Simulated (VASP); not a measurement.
# YCuF5 (Immm) in VASP: reference runs

Aim: a first look at YCuF5 with PBE, on the cell as given and on a disturbed one.

All numbers are computed with VASP 6.6.1; they aren't measurements. Logs are shortened: lines on timing, memory, paths and dates and some standing lists are left out, and cuts for length are marked.

## 1. The crystal as given

The structure is orthorhombic, space group Immm (No. 71). The conventional cell has a = 4.232 Å, b = 6.951 Å, c = 8.067 Å, α = 90.00°, β = 90.00°, γ = 90.00°. Around Y (site symmetry mmm) lie 6 F at 2.12 to 2.21 Å. Cu (site symmetry mmm) has 2 F at 1.82 Å as nearest neighbours. F (site symmetry mmm) is surrounded by 2 Y at 2.12 Å. F (site symmetry mm2) is surrounded by 1 Cu at 1.82 Å. F (site symmetry m2m) has 1 Y at 2.18 Å and 2 Cu at 2.48 Å as nearest neighbours.

The cell comes from a database or a generator and needn't be the stable form of this composition.

## 2. Single point, PBE (atoms moved at random, drawn with an rms of 0.05 Å)

Contents of INCAR:

```
ALGO = Normal
EDIFF = 1E-7
ENCUT = 520
GGA = PE
ISIF = 2
ISMEAR = -1
LASPH = True
LCHARG = False
LREAL = False
LWAVE = False
NBANDS = 38
NELM = 60
PREC = Accurate
SIGMA = 0.05
```

Contents of KPOINTS:

```
k-points
0
Gamma
  7 7 7
```

Contents of POSCAR:

```
YCuF5
1.0
   -2.1161470000      3.4755020000      4.0332750000
    2.1161470000     -3.4755020000      4.0332750000
    2.1161470000      3.4755020000     -4.0332750000
Y Cu F
1 1 5
Direct
    0.5048640000      0.5058170000      0.0027180000
   -0.0012810000      0.0120460000     -0.0020650000
    0.4918950000     -0.0086840000      0.4928240000
    0.7840580000      0.7713900000      0.0049000000
    0.2282210000      0.2131290000     -0.0134750000
    0.1928690000      0.5104160000      0.6978570000
    0.8110490000      0.5065180000      0.3168560000
```

Potentials or basis: VASP PAW PBE potentials, release 64 (Y_sv, Cu, F).

Started as:

```console
cat potpaw_PBE.64/Y_sv/POTCAR potpaw_PBE.64/Cu/POTCAR potpaw_PBE.64/F/POTCAR > POTCAR
mpirun -np 1 vasp_std > vasp.out
```

OUTCAR:

```text
EDIFF = 1E-7
   ENCUT = 520
   GGA = PE
   ISIF = 2
   ISMEAR = -1
   LASPH = True
   LREAL = False
   NELM = 60
   PREC = Accurate

 ion  position               nearest neighbor table
   1  0.505  0.506  0.003-   3 2.09   3 2.14   7 2.15   6 2.16   4 2.19   5 2.23
   2  0.999  0.012  0.998-   5 1.79   4 1.87
   3  0.492  0.991  0.493-   1 2.09   1 2.14
   4  0.784  0.771  0.005-   2 1.87   1 2.19
   5  0.228  0.213  0.987-   2 1.79   1 2.23
   6  0.193  0.510  0.698-   1 2.16
   7  0.811  0.507  0.317-   1 2.15

  LATTYP: Found a body centered orthorhombic cell.
 ALAT       =     4.2322940000
 B/A-ratio  =     1.6423726707
 C/A-ratio  =     1.9059521857

  Lattice vectors:

 A1 = (  -2.1161470000,   3.4755020000,   4.0332750000)
 A2 = (   2.1161470000,  -3.4755020000,   4.0332750000)
 A3 = (   2.1161470000,   3.4755020000,  -4.0332750000)

Analysis of symmetry for initial positions (statically):
=====================================================================
 Subroutine PRICEL returns:
 Original cell was already a primitive cell.

 Routine SETGRP: Setting up the symmetry group for a
 body centered orthorhombic supercell.

 Subroutine GETGRP returns: Found  1 space group operations
 (whereof  1 operations were pure point group operations)
 out of a pool of  8 trial point group operations.

The static configuration has the point symmetry C_1 .

Analysis of symmetry for dynamics (positions and initial velocities):
=====================================================================
 Subroutine PRICEL returns:
 Original cell was already a primitive cell.

 Routine SETGRP: Setting up the symmetry group for a
 body centered orthorhombic supercell.

 Subroutine GETGRP returns: Found  1 space group operations
 (whereof  1 operations were pure point group operations)
 out of a pool of  8 trial point group operations.

The dynamic configuration has the point symmetry C_1 .

 Subroutine INISYM returns: Found  1 space group operations
 (whereof  1 operations are pure point group operations),
 and found     1 'primitive' translations

----------------------------------------------------------------------------------------

                                     Primitive cell

  volume of cell :     118.6537

  direct lattice vectors                    reciprocal lattice vectors
    -2.116147000  3.475502000  4.033275000     0.000000000  0.143864109  0.123968735
     2.116147000 -3.475502000  4.033275000     0.236278482  0.000000000  0.123968735
     2.116147000  3.475502000 -4.033275000     0.236278482  0.143864109  0.000000000

  length of vectors
     5.729266925  5.729266925  5.729266925     0.189908213  0.266825351  0.276630445

  position of ions in fractional coordinates (direct lattice)
     0.504864000  0.505817000  0.002718000
     0.998719000  0.012046000  0.997935000
     0.491895000  0.991316000  0.492824000
     0.784058000  0.771390000  0.004900000
     0.228221000  0.213129000  0.986525000
     0.192869000  0.510416000  0.697857000
     0.811049000  0.506518000  0.316856000

  ion indices of the primitive-cell ions
   primitive index   ion index
                 1           1
                 2           2
                 3           3
                 4           4
                 5           5
                 6           6
                 7           7

----------------------------------------------------------------------------------------

 KPOINTS: k-points

Automatic generation of k-mesh.
 Grid dimensions read from file:
 generate k-points for:    7    7    7

 Generating k-lattice:

  Cartesian coordinates                     Fractional coordinates (reciprocal lattice)
     0.000000000  0.020552016  0.017709819     0.142857143  0.000000000  0.000000000
     0.033754069  0.000000000  0.017709819     0.000000000  0.142857143  0.000000000
     0.033754069  0.020552016  0.000000000     0.000000000  0.000000000  0.142857143

  Length of vectors
     0.027129745  0.038117907  0.039518635

  Shift w.r.t. Gamma in fractional coordinates (k-lattice)
     0.000000000  0.000000000  0.000000000

 Subroutine IBZKPT returns following result:
 ===========================================

 Found    172 irreducible k-points:

 Following reciprocal coordinates:
            Coordinates               Weight
  0.000000  0.000000  0.000000      1.000000
  0.142857  0.000000 -0.000000      2.000000
 -0.000000 -0.142857  0.142857      2.000000
  0.285714  0.000000 -0.000000      2.000000
 -0.000000 -0.285714  0.285714      2.000000
  0.428571 -0.000000  0.000000      2.000000
[... 16 lines left out ...]
  0.285714 -0.000000  0.142857      2.000000
  0.000000  0.285714 -0.428571      2.000000
 [... further k-points ...]
   k-points           NKPTS =    172   k-points in BZ     NKDIM =    172   number of bands    NBANDS=     38
   number of dos      NEDOS =    301   number of ions     NIONS =      7
   total plane-waves  NPLWV = 110592
   dimension x,y,z NGX =    48 NGY =   48 NGZ =   48
   dimension x,y,z NGXF=    96 NGYF=   96 NGZF=   96
   ions per type =               1   1   5
   NGX,Y,Z   is equivalent  to a cutoff of  13.93, 13.93, 13.93 a.u.
   NGXF,Y,Z  is equivalent  to a cutoff of  27.86, 27.86, 27.86 a.u.
 SYSTEM =  unknown system
   PREC   = accura    normal or accurate (medium, high low for compatibility)
   ISTART =      0    job   : 0-new  1-cont  2-samecut
   ICHARG =      2    charge: 1-file 2-atom 10-const
   ISPIN  =      1    spin polarized calculation?
   LNONCOLLINEAR =      F non collinear calculations
   LSORBIT =      F    spin-orbit coupling
   LASPH  =      T    aspherical Exc in radial PAW
   ENCUT  =  520.0 eV  38.22 Ry    6.18 a.u.  10.65 10.65 10.65*2*pi/ulx,y,z
   NELM   =     60;   NELMIN=  2; NELMDL= -5     # of ELM steps
   EDIFF  = 0.1E-06   stopping-criterion for ELM
   LREAL  =      F    real-space projection
   EDIFFG = 0.1E-05   stopping-criterion for IOM
   NSW    =      0    number of steps for IOM
   IBRION =     -1    ionic relax: 0-MD 1-quasi-New 2-CG
   NFREE  =      0    steps in history (QN), initial steepest desc. (CG)
   ISIF   =      2    stress and relaxation
   ISYM   =      2    0-nonsym 1-usesym 2-fastsym
   POTIM  = 0.5000    time-step for ionic-motion
   TEBEG  =    0.0;   TEEND  =   0.0 temperature during run
   PSTRESS=    0.0 pullay stress
   NELECT =      57.0000    total number of electrons
   NUPDOWN=      -1.0000    fix difference up-down
   EMIN   =  10.00;   EMAX   =-10.00  energy-range for DOS
   EFERMI =   0.00;   METHOD = LEGACY
   ISMEAR =    -1;   SIGMA  =   0.05  broadening in eV -4-tet -1-fermi 0-gaus
   EFERMI_NEDOS =   21; number of points for ismear=-14 and -15
   IALGO  =     38    algorithm
   IMIX   =      4    mixing-type and parameters
     AMIX     =   0.40;   BMIX     =  1.00
     AMIX_MAG =   1.60;   BMIX_MAG =  1.00
  volume/ion in A,a.u.               =      16.95       114.39
  Fermi-wavevector in a.u.,A,eV,Ry     =   1.282152  2.422915 22.366791  1.643913
  Thomas-Fermi vector in A             =   2.414480
   LORBIT       =      0    0 simple, 1 ext, 2 COOP (PROOUT), +10 PAW based schemes
   GGA     = PE    functional components
[... 5 lines left out ...]
 non-spin polarized calculation
  energy-cutoff  :      520.00
  volume of cell :      118.65
 maximum number of plane-waves:      3216
 NGX is ok and might be reduce to    48
   NGX = 21   NGY = 21   NGZ = 21

 number of electron      57.0000004 magnetization

 Free energy of the ion-electron system (eV)
  ---------------------------------------------------
  ext. energy  EPLUGINS =         0.00000000
  ---------------------------------------------------
  free energy    TOTEN  =       -38.95511732 eV

  energy without entropy =      -38.91504459  energy(sigma->0) =      -38.93508096

 E-fermi :  -1.8268     XC(G=0):  -8.3477

 val. band max:       -1.8360990465   @ k =   0.1429   0.4286   0.4286
 cond. band min:      -1.7832399323   @ k =   0.0000   0.2857   0.0000
 fundamental gap:      0.0528591142
 Fermi energy:        -1.8268004864

 k-point     1 :       0.0000    0.0000    0.0000
  band No.  band energies     occupation
      1     -41.4650      2.00000
      2     -23.8697      2.00000
      3     -23.4959      2.00000
      4     -23.4500      2.00000
      5     -23.2472      2.00000
      6     -22.3117      2.00000
[... 30 lines left out ...]
     37       8.5679      0.00000
     38       9.5595      0.00000

 k-point     2 :       0.1429    0.0000   -0.0000
  band No.  band energies     occupation
      1     -41.4649      2.00000
      2     -23.8892      2.00000
      3     -23.4960      2.00000
      4     -23.4295      2.00000
      5     -23.2570      2.00000
      6     -22.2837      2.00000
[... 30 lines left out ...]
     37       8.6340      0.00000
     38       9.1865      0.00000

 k-point     3 :      -0.0000   -0.1429    0.1429
  band No.  band energies     occupation
      1     -41.4649      2.00000
      2     -23.8884      2.00000
      3     -23.4971      2.00000
      4     -23.4288      2.00000
      5     -23.2576      2.00000
      6     -22.2836      2.00000
[... 30 lines left out ...]
     37       8.6178      0.00000
     38       9.1908      0.00000

 k-point     4 :       0.2857    0.0000   -0.0000
  band No.  band energies     occupation
      1     -41.4649      2.00000
      2     -23.9280      2.00000
      3     -23.4962      2.00000
      4     -23.3868      2.00000
      5     -23.2802      2.00000
      6     -22.2203      2.00000
[... 30 lines left out ...]
     37       8.5922      0.00000
     38       9.1930      0.00000
[... 703 lines left out ...]
      4     -23.3927      2.00000
      5     -23.2958      2.00000
      6     -22.1676      2.00000
[... 30 lines left out ...]
     37       8.5810      0.00000
     38       9.2727      0.00000

 k-point    23 :       0.2857   -0.0000    0.1429
  band No.  band energies     occupation
      1     -41.4624      2.00000
      2     -23.9367      2.00000
      3     -23.8444      2.00000
      4     -23.3904      2.00000
      5     -23.2977      2.00000
      6     -22.1677      2.00000
[... 30 lines left out ...]
     37       8.6043      0.00000
     38       9.2562      0.00000

 k-point    24 :       0.0000    0.2857   -0.4286
  band No.  band energies     occupation
      1     -41.4624      2.00000
      2     -23.9337      2.00000
      3     -23.8451      2.00000
      4     -23.3925      2.00000
      5     -23.2981      2.00000
      6     -22.1677      2.00000
[... 30 lines left out ...]
     37       8.5641      0.00000
     38       9.2419      0.00000

 [... further k-points ...]

------------------------ aborting loop because EDIFF is reached ----------------------------------------

  FORCE on cell =-STRESS in cart. coord.  units (eV):
  Direction    XX          YY          ZZ          XY          YZ          ZX
  --------------------------------------------------------------------------------------
  -------------------------------------------------------------------------------------
  Total       -0.3465959      0.4542818      0.0127686      0.0378650      0.0361711     -0.0756902
  in kB       -4.6800748      6.1341550      0.1724147      0.5112902      0.4884169     -1.0220421
  external PRESSURE =       0.5421650 kB  Pullay stress =       0.0000000 kB

 VOLUME and BASIS-vectors are now :
 -----------------------------------------------------------------------------
  energy-cutoff  :      520.00
  volume of cell :      118.65
      direct lattice vectors                 reciprocal lattice vectors
    -2.116147000  3.475502000  4.033275000     0.000000000  0.143864109  0.123968735
     2.116147000 -3.475502000  4.033275000     0.236278482  0.000000000  0.123968735
     2.116147000  3.475502000 -4.033275000     0.236278482  0.143864109  0.000000000

 POSITION                                       TOTAL-FORCE (eV/Angst)
 -----------------------------------------------------------------------------------
      0.00777      0.00613      4.06539        -0.347322     -0.261790     -0.044290
      0.02383      6.89751      0.05175        -0.097521      0.243389     -1.126797
      2.09974     -0.02293      3.99450         0.383653      0.052535     -0.002471
     -0.01644      0.06106      6.25379         0.083775     -0.135876      0.530820
      2.05570      3.48112     -2.19884         0.102872     -0.061092      0.577309
      2.14874      1.32177      0.02189        -0.060939     -0.216012      0.051350
      0.02608      2.15963      4.03614        -0.064517      0.378846      0.014080
 -----------------------------------------------------------------------------------
    total drift:                               -0.000209      0.000680     -0.000179

  FREE ENERGIE OF THE ION-ELECTRON SYSTEM (eV)
  ---------------------------------------------------
  free  energy   TOTEN  =       -38.9551173209 eV

  energy  without entropy=      -38.9150445903  energy(sigma->0) =      -38.93508096
```

Wall time 14 min (1 thread of Intel Xeon Platinum 8488C (Sapphire Rapids), shared host); peak memory 0.86 GiB.

Results:

```
Free energy            : -38.9551 eV
Pressure               : 0.1 GPa
Largest force          : 1.157 eV/Å
Band gap on the k mesh : none (metal or under the smearing width)
```

Forces in eV/Å, atoms in the order of the input:
```
Y   -0.347 -0.262 -0.044
Cu  -0.098  0.243 -1.127
F    0.384  0.053 -0.002
F    0.084 -0.136  0.531
F    0.103 -0.061  0.577
F   -0.061 -0.216  0.051
F   -0.065  0.379  0.014
```

Caveat: an odd number of electrons without spin polarisation forces a metal; a magnetic or distorted state may lie lower; the run has no spin polarisation; semilocal functionals often make such compounds metallic where correlation or magnetic order opens a gap, which also shifts bond lengths.

## 3. Single point, PBE

Contents of INCAR:

```
PREC     = Accurate       # precision mode
ENCUT    = 520            # plane-wave cutoff, eV
EDIFF    = 1E-7           # SCF threshold, eV
ISMEAR   = -1             # smearing method
SIGMA    = 0.05           # smearing width, eV
LREAL    = F              # projectors in reciprocal space
LASPH    = T              # aspherical terms in the spheres
NELM     = 60             # most SCF steps
ALGO     = Normal         # electronic algorithm
ISIF     = 2              # what is computed and relaxed
LWAVE    = F              # write WAVECAR
LCHARG   = T              # write CHGCAR
GGA      = PE             # functional
LELF     = T              # ELF
LVHAR    = T            
NBANDS   = 38             # bands
```

Contents of KPOINTS:

```
Automatic mesh
0
Gamma
  7 7 7
```

Contents of POSCAR:

```
YCuF5
1.0
   -2.1161470000      3.4755020000      4.0332750000
    2.1161470000     -3.4755020000      4.0332750000
    2.1161470000      3.4755020000     -4.0332750000
Y Cu F
1 1 5
Direct
    0.5000000000      0.5000000000      0.0000000000
    0.0000000000      0.0000000000      0.0000000000
    0.5000000000      0.0000000000      0.5000000000
    0.7743450000      0.7743450000      0.0000000000
    0.2256550000      0.2256550000      0.0000000000
    0.1868900000      0.5000000000      0.6868900000
    0.8131100000      0.5000000000      0.3131100000
```

Potentials or basis: VASP PAW PBE potentials, release 64 (Y_sv, Cu, F).

Started as:

```console
cat potpaw_PBE.64/Y_sv/POTCAR potpaw_PBE.64/Cu/POTCAR potpaw_PBE.64/F/POTCAR > POTCAR
mpirun -np 1 vasp_std > vasp.out
```

Run time: 7.8 min. Hardware: 1 thread of Intel Xeon Platinum 8488C (Sapphire Rapids), shared host; peak memory 0.51 GiB.

The run converged. Its results:

```yaml
Free_energy: -39.0081 eV
Pressure: -0.4 GPa
Largest_force: 0.102 eV/Å
Band_gap_on_the_k_mesh: none (metal or under the smearing width)
```

Forces in eV/Å, atoms in the order of the input:
```
Y    0.000  0.000  0.000
Cu   0.000  0.000  0.000
F    0.000  0.000  0.000
F    0.000  0.000 -0.102
F    0.000  0.000  0.102
F    0.000 -0.036  0.000
F    0.000  0.036  0.000
```

Stress tensor (GPa, compression positive):
```
-0.57  0.00  0.00
 0.00 -0.33  0.00
 0.00  0.00 -0.15
```

Levels at points of the mesh, in eV from the Fermi level:
| k point | band 26 | band 27 | band 28 | band 29 | band 30 | band 31 | band 32 | band 33 |
| --- | --- | --- | --- | --- | --- | --- | --- | --- |
| (0.00, 0.00, 0.00) | -0.67 | -0.59 | -0.35 | -0.19 | 4.63 | 6.63 | 6.75 | 6.99 |

Caveat: an odd number of electrons without spin polarisation forces a metal; a magnetic or distorted state may lie lower; the run has no spin polarisation; semilocal functionals often make such compounds metallic where correlation or magnetic order opens a gap, which also shifts bond lengths. With open d or f shells a metallic result of PBE can be an artefact of self-interaction; +U or a hybrid may open a gap.
